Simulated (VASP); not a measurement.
# Sc2CO (R-3m) in VASP: a series of runs

Sc2CO is run at these levels: PBEsol, r2SCAN; tasks: single point.

Program: VASP 6.6.1. These are calculated values, not measurements. Logs are shortened: lines on timing, memory, paths and dates and some standing lists are left out, and cuts for length are marked.

### Step 1. The cell of the first run

It takes space group R-3m (No. 166, trigonal). Conventional cell: a = 3.243 Å, b = 3.243 Å, c = 15.870 Å, α = 90.00°, β = 90.00°, γ = 120.00°. Sc (site symmetry 3m) has 3 C at 2.26 Å and 3 O at 2.33 Å within 3.0 Å. C (site symmetry -3m) has 6 Sc at 2.26 Å within 3.0 Å. O (site symmetry -3m) has 6 Sc at 2.33 Å within 3.1 Å.

### Step 2. Single point, PBEsol

INCAR

```
ALGO = Normal
EDIFF = 1E-6
ENCUT = 600
GGA = PS
GGA_COMPAT = F
ISIF = 2
ISMEAR = -1
LASPH = T
LCHARG = F
LREAL = F
LWAVE = F
NBANDS = 24
NELM = 120
PREC = Accurate
SIGMA = 0.05
```

KPOINTS

```
k-points
0
Gamma
  6 6 6
```

POSCAR

```
Sc2CO
1.0
    1.6213891600      0.9361094700      5.2900639600
   -1.6213891600      0.9361094700      5.2900639600
    0.0000000000     -1.8722189400      5.2900639600
Sc C O
2 1 1
Direct
    0.2464140400      0.2464140400      0.2464140400
    0.7535859600      0.7535859600      0.7535859600
    0.5000000000      0.5000000000      0.5000000000
    0.0000000000      0.0000000000      0.0000000000
```

Potentials or basis: VASP PAW PBE potentials, release 64 (Sc_sv, C, O).

On the command line:

```console
cat potpaw_PBE.64/Sc_sv/POTCAR potpaw_PBE.64/C/POTCAR potpaw_PBE.64/O/POTCAR > POTCAR
mpirun -np 1 vasp_std > vasp.out
```

OUTCAR:

```text
EDIFF = 1E-6
   ENCUT = 600
   GGA = PS
   ISIF = 2
   ISMEAR = -1
   LASPH = T
   LREAL = F
   NELM = 120
   PREC = Accurate

 ion  position               nearest neighbor table
   1  0.246  0.246  0.246-   3 2.26   3 2.26   3 2.26   4 2.33   4 2.33   4 2.33   2 3.15   2 3.15
                             2 3.15   2 3.33   2 3.33   2 3.33
   2  0.754  0.754  0.754-   3 2.26   3 2.26   3 2.26   4 2.33   4 2.33   4 2.33   1 3.15   1 3.15
                             1 3.15   1 3.33   1 3.33   1 3.33
   3  0.500  0.500  0.500-   1 2.26   1 2.26   2 2.26   2 2.26   1 2.26   2 2.26
   4  0.000  0.000  0.000-   2 2.33   2 2.33   1 2.33   1 2.33   2 2.33   1 2.33

  LATTYP: Found a trigonal (rhomboedric) cell.
 ALAT       =     5.6115933966
 COS(alpha) =     0.8330324263

  Lattice vectors:

 A1 = (   1.6213891600,   0.9361094700,   5.2900639600)
 A2 = (  -1.6213891600,   0.9361094700,   5.2900639600)
 A3 = (   0.0000000000,  -1.8722189400,   5.2900639600)

Analysis of symmetry for initial positions (statically):
=====================================================================
 Subroutine PRICEL returns:
 Original cell was already a primitive cell.

 Routine SETGRP: Setting up the symmetry group for a
 trigonal (rhombohedral) supercell.

 Subroutine GETGRP returns: Found 12 space group operations
 (whereof 12 operations were pure point group operations)
 out of a pool of 12 trial point group operations.

The static configuration has the point symmetry D_3d.

Analysis of symmetry for dynamics (positions and initial velocities):
=====================================================================
 Subroutine PRICEL returns:
 Original cell was already a primitive cell.

 Routine SETGRP: Setting up the symmetry group for a
 trigonal (rhombohedral) supercell.

 Subroutine GETGRP returns: Found 12 space group operations
 (whereof 12 operations were pure point group operations)
 out of a pool of 12 trial point group operations.

The dynamic configuration has the point symmetry D_3d.

 Subroutine INISYM returns: Found 12 space group operations
 (whereof 12 operations are pure point group operations),
 and found     1 'primitive' translations

----------------------------------------------------------------------------------------

                                     Primitive cell

  volume of cell :      48.1755

  direct lattice vectors                    reciprocal lattice vectors
     1.621389160  0.936109470  5.290063960     0.308377540  0.178041855  0.063011210
    -1.621389160  0.936109470  5.290063960    -0.308377540  0.178041855  0.063011210
     0.000000000 -1.872218940  5.290063960     0.000000000 -0.356083710  0.063011210

  length of vectors
     5.611593397  5.611593397  5.611593398     0.361615848  0.361615848  0.361615848

  position of ions in fractional coordinates (direct lattice)
     0.246414040  0.246414040  0.246414040
     0.753585960  0.753585960  0.753585960
     0.500000000  0.500000000  0.500000000
     0.000000000  0.000000000  0.000000000

  ion indices of the primitive-cell ions
   primitive index   ion index
                 1           1
                 2           2
                 3           3
                 4           4

----------------------------------------------------------------------------------------

 KPOINTS: k-points

Automatic generation of k-mesh.
 Grid dimensions read from file:
 generate k-points for:    6    6    6

 Generating k-lattice:

  Cartesian coordinates                     Fractional coordinates (reciprocal lattice)
     0.051396257  0.029673643  0.010501868     0.166666667  0.000000000  0.000000000
    -0.051396257  0.029673643  0.010501868     0.000000000  0.166666667  0.000000000
     0.000000000 -0.059347285  0.010501868     0.000000000  0.000000000  0.166666667

  Length of vectors
     0.060269308  0.060269308  0.060269308

  Shift w.r.t. Gamma in fractional coordinates (k-lattice)
     0.000000000  0.000000000  0.000000000

 Subroutine IBZKPT returns following result:
 ===========================================

 Found     32 irreducible k-points:

 Following reciprocal coordinates:
            Coordinates               Weight
  0.000000  0.000000  0.000000      1.000000
  0.166667 -0.000000  0.000000      6.000000
  0.333333 -0.000000 -0.000000      6.000000
  0.500000 -0.000000 -0.000000      3.000000
  0.166667  0.166667  0.000000      6.000000
  0.333333  0.166667 -0.000000     12.000000
[... 16 lines left out ...]
  0.500000  0.500000  0.166667      6.000000
 -0.333333  0.500000  0.166667     12.000000
 [... further k-points ...]
   k-points           NKPTS =     32   k-points in BZ     NKDIM =     32   number of bands    NBANDS=     24
   number of dos      NEDOS =    301   number of ions     NIONS =      4
   total plane-waves  NPLWV = 110592
   dimension x,y,z NGX =    48 NGY =   48 NGZ =   48
   dimension x,y,z NGXF=    96 NGYF=   96 NGZF=   96
   ions per type =               2   1   1
   NGX,Y,Z   is equivalent  to a cutoff of  14.22, 14.22, 14.22 a.u.
   NGXF,Y,Z  is equivalent  to a cutoff of  28.44, 28.44, 28.44 a.u.
 SYSTEM =  unknown system
   PREC   = accura    normal or accurate (medium, high low for compatibility)
   ISTART =      0    job   : 0-new  1-cont  2-samecut
   ICHARG =      2    charge: 1-file 2-atom 10-const
   ISPIN  =      1    spin polarized calculation?
   LNONCOLLINEAR =      F non collinear calculations
   LSORBIT =      F    spin-orbit coupling
   LASPH  =      T    aspherical Exc in radial PAW
   ENCUT  =  600.0 eV  44.10 Ry    6.64 a.u.  11.21 11.21 11.21*2*pi/ulx,y,z
   NELM   =    120;   NELMIN=  2; NELMDL= -5     # of ELM steps
   EDIFF  = 0.1E-05   stopping-criterion for ELM
   LREAL  =      F    real-space projection
   EDIFFG = 0.1E-04   stopping-criterion for IOM
   NSW    =      0    number of steps for IOM
   IBRION =     -1    ionic relax: 0-MD 1-quasi-New 2-CG
   NFREE  =      0    steps in history (QN), initial steepest desc. (CG)
   ISIF   =      2    stress and relaxation
   ISYM   =      2    0-nonsym 1-usesym 2-fastsym
   POTIM  = 0.5000    time-step for ionic-motion
   TEBEG  =    0.0;   TEEND  =   0.0 temperature during run
   PSTRESS=    0.0 pullay stress
   NELECT =      32.0000    total number of electrons
   NUPDOWN=      -1.0000    fix difference up-down
   EMIN   =  10.00;   EMAX   =-10.00  energy-range for DOS
   EFERMI =   0.00;   METHOD = LEGACY
   ISMEAR =    -1;   SIGMA  =   0.05  broadening in eV -4-tet -1-fermi 0-gaus
   EFERMI_NEDOS =   21; number of points for ismear=-14 and -15
   IALGO  =     38    algorithm
   IMIX   =      4    mixing-type and parameters
     AMIX     =   0.40;   BMIX     =  1.00
     AMIX_MAG =   1.60;   BMIX_MAG =  1.00
  volume/ion in A,a.u.               =      12.04        81.28
  Fermi-wavevector in a.u.,A,eV,Ry     =   1.428399  2.699282 27.760280  2.040323
  Thomas-Fermi vector in A             =   2.548465
   LORBIT       =      0    0 simple, 1 ext, 2 COOP (PROOUT), +10 PAW based schemes
   GGA     = PS    functional components
   LHFCALC =     F    Hartree Fock is set to
   AEXX    =    0.0000 exact exchange contribution
   IVDW    =     0    specifies the selected vdW correction
   LEPSILON=     F    determine dielectric tensor
   LRPA    =     F    only Hartree local field effects (RPA)
 non-spin polarized calculation
  energy-cutoff  :      600.00
  volume of cell :       48.18
 maximum number of plane-waves:      1626
 NGX is ok and might be reduce to    48
   NGX = 23   NGY = 23   NGZ = 23

 number of electron      32.0000000 magnetization

 Free energy of the ion-electron system (eV)
  ---------------------------------------------------
  ext. energy  EPLUGINS =         0.00000000
  ---------------------------------------------------
  free energy    TOTEN  =       -35.93725306 eV

  energy without entropy =      -35.93500119  energy(sigma->0) =      -35.93612713

 E-fermi :   5.3522     XC(G=0): -11.7840

 val. band max:        5.2947881071   @ k =   0.1667   0.1667   0.1667
 cond. band min:       5.4946727475   @ k =   0.0000   0.0000   0.0000
 fundamental gap:      0.1998846404
 Fermi energy:         5.3521522592

 k-point     1 :       0.0000    0.0000    0.0000
  band No.  band energies     occupation
      1     -42.8886      2.00000
      2     -42.8070      2.00000
      3     -22.0206      2.00000
      4     -21.4416      2.00000
      5     -21.4416      2.00000
      6     -21.4115      2.00000
[... 16 lines left out ...]
     23       9.8179      0.00000
     24       9.8179      0.00000

 k-point     2 :       0.1667   -0.0000    0.0000
  band No.  band energies     occupation
      1     -42.8704      2.00000
      2     -42.7997      2.00000
      3     -21.9520      2.00000
      4     -21.5431      2.00000
      5     -21.5144      2.00000
      6     -21.4629      2.00000
[... 16 lines left out ...]
     23       9.7804      0.00000
     24      10.3400      0.00000

 k-point     3 :       0.3333   -0.0000   -0.0000
  band No.  band energies     occupation
      1     -42.8301      2.00000
      2     -42.7890      2.00000
      3     -21.7977      2.00000
      4     -21.7481      2.00000
      5     -21.7317      2.00000
      6     -21.5044      2.00000
[... 16 lines left out ...]
     23      10.1261      0.00000
     24      10.5952      0.00000
[... 514 lines left out ...]
 k-point    23 :       0.5000    0.5000    0.1667
  band No.  band energies     occupation
      1     -42.8224      2.00000
      2     -42.7967      2.00000
      3     -21.8883      2.00000
      4     -21.8255      2.00000
      5     -21.5640      2.00000
      6     -21.5423      2.00000
[... 16 lines left out ...]
     23      10.2323      0.00000
     24      10.4266      0.00000

 k-point    24 :      -0.3333    0.5000    0.1667
  band No.  band energies     occupation
      1     -42.8041      2.00000
      2     -42.7894      2.00000
      3     -21.9228      2.00000
      4     -21.8345      2.00000
      5     -21.6166      2.00000
      6     -21.5534      2.00000
[... 16 lines left out ...]
     23      10.6636      0.00000
     24      10.8581      0.00000

 [... further k-points ...]

------------------------ aborting loop because EDIFF is reached ----------------------------------------

  FORCE on cell =-STRESS in cart. coord.  units (eV):
  Direction    XX          YY          ZZ          XY          YZ          ZX
  --------------------------------------------------------------------------------------
  -------------------------------------------------------------------------------------
  Total       -1.3173332     -1.3173332     -1.2169958      0.0000000      0.0000000      0.0000000
  in kB      -43.8106940    -43.8106942    -40.4737646      0.0000000      0.0000000      0.0000000
  external PRESSURE =     -42.6983843 kB  Pullay stress =       0.0000000 kB

 VOLUME and BASIS-vectors are now :
 -----------------------------------------------------------------------------
  energy-cutoff  :      600.00
  volume of cell :       48.18
      direct lattice vectors                 reciprocal lattice vectors
     1.621389160  0.936109470  5.290063960     0.308377540  0.178041855  0.063011210
    -1.621389160  0.936109470  5.290063960    -0.308377540  0.178041855  0.063011210
     0.000000000 -1.872218940  5.290063960     0.000000000 -0.356083710  0.063011210

 POSITION                                       TOTAL-FORCE (eV/Angst)
 -----------------------------------------------------------------------------------
      0.00000      0.00000      3.91064        -0.000000      0.000000      0.086685
      0.00000      0.00000     11.95955        -0.000000     -0.000000     -0.086685
      0.00000      0.00000      7.93510        -0.000000      0.000000      0.000000
      0.00000      0.00000      0.00000         0.000000      0.000000     -0.000000
 -----------------------------------------------------------------------------------
    total drift:                                0.000000     -0.000000      0.000000

  FREE ENERGIE OF THE ION-ELECTRON SYSTEM (eV)
  ---------------------------------------------------
  free  energy   TOTEN  =       -35.9372530619 eV

  energy  without entropy=      -35.9350011901  energy(sigma->0) =      -35.93612713
```

Run time: 1.9 min. Hardware: 1 thread of Intel Xeon 8481C, shared host; peak memory 0.35 GiB.

What came out:

* Free energy: -35.9373 eV
* Pressure: -4.3 GPa
* Largest force: 0.087 eV/Å
* Band gap on the k mesh: zero (bands 16 and 17 overlap by 0.39 eV)

Forces in eV/Å, atoms in the order of the input:
```
Sc   0.000  0.000  0.087
Sc   0.000  0.000 -0.087
C    0.000  0.000  0.000
O    0.000  0.000  0.000
```

Caveat: the k points lie up to 0.38 Å⁻¹ apart; semilocal functionals underestimate gaps, and a narrow one can read as zero; the PAW data sets were made with another functional, which shifts forces and pressure a little.

[end of part 1 of 2]

The gap in the log of VASP goes by the Fermi energy; the results here count the filled bands.